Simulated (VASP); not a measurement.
# Si15PC16 (a cell with a defect) in VASP: a series of runs, part 2 of 2

VASP 6.6.1. The steps go on from the part before.

## (3) Single point, PBE

INCAR reads:

```
SYSTEM = Si15PC16
ALGO = Normal
EDIFF = 1E-6
ENCUT = 520
GGA = PE
GGA_COMPAT = .False.
ISIF = 2
ISMEAR = 0
LASPH = .True.
LCHARG = .False.
LREAL = Auto
LWAVE = .False.
NBANDS = 86
NELECT = 128.0
NELM = 120
PREC = Accurate
SIGMA = 0.01
```

KPOINTS reads:

```
Automatic mesh
0
Gamma
  1 1 1
  0.25 0.25 0.25
```

POSCAR reads:

```
Si15PC16
1.0
    6.1879230256      0.0000000581      0.0000000000
   -3.0939615631      5.3588985078      0.0000000000
    0.0000000000      0.0000000000     10.1287833594
Si P C
15 1 16
Direct
    0.3346577328      0.1665155414      0.9382355674
    0.0022504780      0.0018598715      0.6898305708
   -0.0024039085     -0.0012194016      0.1875850762
    0.3347100889      0.6667879052      0.9381459662
    0.1708175841      0.8375160954      0.4353299775
    0.0022605718      0.4984990257      0.6898176575
   -0.0022395660      0.5023094240      0.1874152799
    0.8342547606      0.1662674123      0.9381553904
    0.6639053885      0.3303688120      0.4352981436
    0.5011052989     -0.0003923344      0.6890472938
    0.4987770171      0.0014487472      0.1856709408
    0.8345570293      0.6664189947      0.9382970151
    0.6636335442      0.8377643058      0.4352673998
    0.4990326341      0.4985158721      0.6898846182
    0.5013251029      0.5027144460      0.1875651777
    0.1664164611      0.3351661619      0.4374098996
    0.3354371264      0.1654101765      0.7503585497
    0.1650567294      0.3353295581      0.2556397613
    0.0039944627      0.0085326582      0.4994987230
    0.0009950918      0.0016607469      0.0014177714
    0.3355601013      0.6657062236      0.7504877331
    0.1655064478      0.8357137359      0.2498341337
    0.0039532181      0.4975509804      0.4993902396
    0.0009968619      0.4999752949      0.0012853803
    0.8350759216      0.1653502233      0.7504800994
    0.6643706084      0.3348380865      0.2498172951
    0.5001129873      0.0012543696      0.5013559833
    0.5004741726      0.0007208955      0.0002052153
    0.8354586922      0.6654823405      0.7480231279
    0.6643448424      0.8360840822      0.2500108392
    0.4932033387      0.4974471093      0.4994978666
    0.4994247512      0.5002724151      0.0014040983
```

Potentials or basis: VASP PAW PBE potentials, release 64 (Si, P, C).

Started as:

```
$ cat potpaw_PBE.64/Si/POTCAR potpaw_PBE.64/P/POTCAR potpaw_PBE.64/C/POTCAR > POTCAR
$ mpirun -np 1 vasp_std > vasp.out
```

OUTCAR:

```text
SYSTEM = Si15PC16
   EDIFF = 1E-6
   ENCUT = 520
   GGA = PE
   ISIF = 2
   ISMEAR = 0
   LASPH = .True.
   LREAL = Auto
   NELECT = 128.0
   NELM = 120
   PREC = Accurate

 ion  position               nearest neighbor table
   1  0.335  0.167  0.938-  28 1.88  20 1.90  32 1.90  17 1.90  11 3.06  14 3.08   2 3.08  10 3.09
                             8 3.09   4 3.09  12 3.09  12 3.09   4 3.10   8 3.10  15 3.10   3 3.11
   2  0.002  0.002  0.690-  25 1.88  17 1.89  29 1.90  19 1.93   6 3.07  14 3.07   8 3.08   1 3.08
                            12 3.09  10 3.09  10 3.09  14 3.11   6 3.11   5 3.13
   3  0.998  0.999  0.188-  22 1.88  20 1.89  30 1.89  18 1.93  15 3.07   7 3.07  13 3.08   5 3.08
                             8 3.09  12 3.09  11 3.09  11 3.10   1 3.11   7 3.12  15 3.12
   4  0.335  0.667  0.938-  32 1.89  28 1.90  24 1.90  21 1.90  14 3.08   6 3.08  11 3.08  15 3.09
                            10 3.09   8 3.09   1 3.09  12 3.09  12 3.09   1 3.10   8 3.10   7 3.10
   5  0.171  0.838  0.435-  22 1.88  27 1.89  19 1.92  23 1.93  13 3.05   9 3.05  11 3.08   3 3.08
                             7 3.09  10 3.12   2 3.13   9 3.14  13 3.14
   6  0.002  0.498  0.690-  29 1.88  25 1.89  21 1.89  23 1.93   2 3.07  14 3.07   8 3.08   4 3.08
                            12 3.09  10 3.09  10 3.09  14 3.11   2 3.11
   7  0.998  0.502  0.187-  24 1.89  26 1.90  22 1.90  18 1.92   3 3.07  12 3.07  15 3.07   9 3.08
[... 740 lines left out ...]
     76      13.4990      0.00000
 [bands above 76 left out]

------------------------ aborting loop because EDIFF is reached ----------------------------------------

  FORCE on cell =-STRESS in cart. coord.  units (eV):
  Direction    XX          YY          ZZ          XY          YZ          ZX
  --------------------------------------------------------------------------------------
  -------------------------------------------------------------------------------------
  Total      -20.5494850    -21.8466995     -8.8308130     -1.1644812     -0.0094856     -0.0401907
  in kB      -98.0243124   -104.2122321    -42.1243827     -5.5547606     -0.0452480     -0.1917158
  external PRESSURE =     -81.4536424 kB  Pullay stress =       0.0000000 kB

 VOLUME and BASIS-vectors are now :
 -----------------------------------------------------------------------------
  energy-cutoff  :      520.00
  volume of cell :      335.88
      direct lattice vectors                 reciprocal lattice vectors
     6.187923026  0.000000058  0.000000000     0.161605112  0.093302757  0.000000000
    -3.093961563  5.358898508  0.000000000    -0.000000002  0.186605511  0.000000000
     0.000000000  0.000000000 10.128783359     0.000000000  0.000000000  0.098728541

 POSITION                                       TOTAL-FORCE (eV/Angst)
 -----------------------------------------------------------------------------------
      1.55564      0.89234      9.50318        -0.105430      0.057123     -0.017753
      0.00817      0.00997      6.98714         0.105450     -0.051539     -0.008146
      3.08286      5.35236      1.90001        -0.076644      0.060102     -0.010399
      0.00814      3.57325      9.50228        -0.111930      0.068130      0.006023
     -1.53424      4.48816      4.40936         0.102710     -0.032535     -0.019545
     -1.52835      2.67141      6.98701         0.107016     -0.047399     -0.001842
[... 24 lines left out ...]
      1.51282      2.66577      5.05931        -0.085752      0.063332     -0.009115
      1.54258      2.68091      0.01422         0.093466     -0.071387     -0.002864
 -----------------------------------------------------------------------------------
    total drift:                               -0.016940     -0.025644     -0.028705

  FREE ENERGIE OF THE ION-ELECTRON SYSTEM (eV)
  ---------------------------------------------------
  free  energy   TOTEN  =      -255.2483277852 eV

  energy  without entropy=     -255.2483277852  energy(sigma->0) =     -255.24832779
```

OSZICAR:

```text
N       E                     dE             d eps       ncg     rms          rms(c)
DAV:   1     0.376604465650E+03    0.37660E+03   -0.58714E+04  1032   0.135E+03
DAV:   2    -0.243224794487E+03   -0.61983E+03   -0.59086E+03  1300   0.232E+02
DAV:   3    -0.280505524713E+03   -0.37281E+02   -0.37006E+02  1296   0.562E+01
DAV:   4    -0.281278673053E+03   -0.77315E+00   -0.77030E+00  1296   0.891E+00
DAV:   5    -0.281299972516E+03   -0.21299E-01   -0.21267E-01  1248   0.142E+00    0.341E+01
DAV:   6    -0.255852081173E+03    0.25448E+02   -0.83152E+01  1200   0.223E+01    0.160E+01
DAV:   7    -0.255379689694E+03    0.47239E+00   -0.87621E+00  1344   0.789E+00    0.660E+00
DAV:   8    -0.255265859431E+03    0.11383E+00   -0.62236E-01  1248   0.214E+00    0.297E+00
DAV:   9    -0.255247933475E+03    0.17926E-01   -0.13085E-01  1272   0.117E+00    0.428E-01
DAV:  10    -0.255247566607E+03    0.36687E-03   -0.92126E-03  1272   0.310E-01    0.236E-01
DAV:  11    -0.255248259333E+03   -0.69273E-03   -0.18273E-03  1360   0.143E-01    0.873E-02
DAV:  12    -0.255248295648E+03   -0.36315E-04   -0.34643E-04  1352   0.613E-02    0.400E-02
DAV:  13    -0.255248326799E+03   -0.31151E-04   -0.10992E-04  1200   0.347E-02    0.110E-02
DAV:  14    -0.255248327785E+03   -0.98624E-06   -0.85737E-06  1384   0.117E-02
   1 F= -.25524833E+03 E0= -.25524833E+03  d E =-.336900E-15
```

Run time: 5.3 min. Hardware: 1 thread of Intel Xeon (Emerald Rapids), shared host; peak memory 0.47 GiB.

Results:

- Free energy: -255.2483 eV
- Largest force: 0.200 eV/Å

Forces in eV/Å, atoms in the order of the input:
```
Si  -0.105  0.057 -0.018
Si   0.105 -0.052 -0.008
Si  -0.077  0.060 -0.010
Si  -0.112  0.068  0.006
Si   0.103 -0.033 -0.020
Si   0.107 -0.047 -0.002
Si  -0.072  0.057  0.026
Si  -0.106  0.063  0.004
Si   0.067 -0.065 -0.016
Si   0.098 -0.045 -0.016
Si  -0.069  0.055  0.004
Si  -0.105  0.070  0.000
Si   0.113 -0.072  0.027
Si   0.104 -0.050 -0.023
Si  -0.069  0.065 -0.010
P    0.078 -0.055  0.001
C   -0.161  0.093  0.037
C    0.103 -0.061  0.019
C   -0.095  0.018 -0.017
C    0.083 -0.064 -0.005
C   -0.176  0.094 -0.013
C    0.153 -0.083  0.022
C   -0.057  0.022  0.023
C    0.089 -0.057  0.014
C   -0.165  0.096 -0.010
C    0.174 -0.092  0.022
C   -0.073  0.024 -0.002
C    0.084 -0.071  0.011
C   -0.174  0.096 -0.004
C    0.150 -0.083 -0.030
C   -0.086  0.063 -0.009
C    0.093 -0.071 -0.003
```

Caveat: the k points lie up to 0.59 Å⁻¹ apart; the cell carries a net charge on a neutralising background, which shifts energy and pressure; the cell is charged against a uniform background, so pressure and absolute levels hang on convention.
